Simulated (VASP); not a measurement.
A run of VASP 6.6.1:

The input INCAR:

```
SYSTEM = CeGa2
PREC = Accurate
ENCUT = 520
EDIFF = 1E-7
ISMEAR = -1
SIGMA = 0.05
LREAL = .FALSE.
LASPH = .TRUE.
NELM = 120
ALGO = Normal
ISIF = 2
LWAVE = .FALSE.
LCHARG = .FALSE.
ISPIN = 2
MAGMOM = 1 0 0
LORBIT = 11
LMAXMIX = 6
GGA = PE
NBANDS = 30
```

The input KPOINTS:

```
regular mesh
0
G
  7 7 6
  0 0 0
```

POSCAR

```
CeGa2
1.0
    4.2506845549      0.0000000000      0.0000000000
   -2.1253422774      3.6812008080      0.0000000000
    0.0000000000      0.0000000000      4.3387628700
Ce Ga
1 2
Direct
    0.0000000000      0.0000000000      0.0000000000
    0.3333333333      0.6666666667      0.5000000000
    0.6666666667      0.3333333333      0.5000000000
```

Potentials or basis: VASP PAW PBE potentials, release 64 (Ce, Ga_d).

Run with:

```bash
$ cat potpaw_PBE.64/Ce/POTCAR potpaw_PBE.64/Ga_d/POTCAR > POTCAR
$ mpirun -np 1 vasp_std > vasp.out
```

Hardware: 1 thread of Intel(R) Xeon(R) 6975P-C (Granite Rapids), with other jobs on the host.

Q: Estimate the wall time of this run.

A: It took 94 s on 1 thread of Intel(R) Xeon(R) 6975P-C (Granite Rapids), with other jobs on the host, peak memory 0.27 GiB. Counts: scf iterations 22, k points 32.
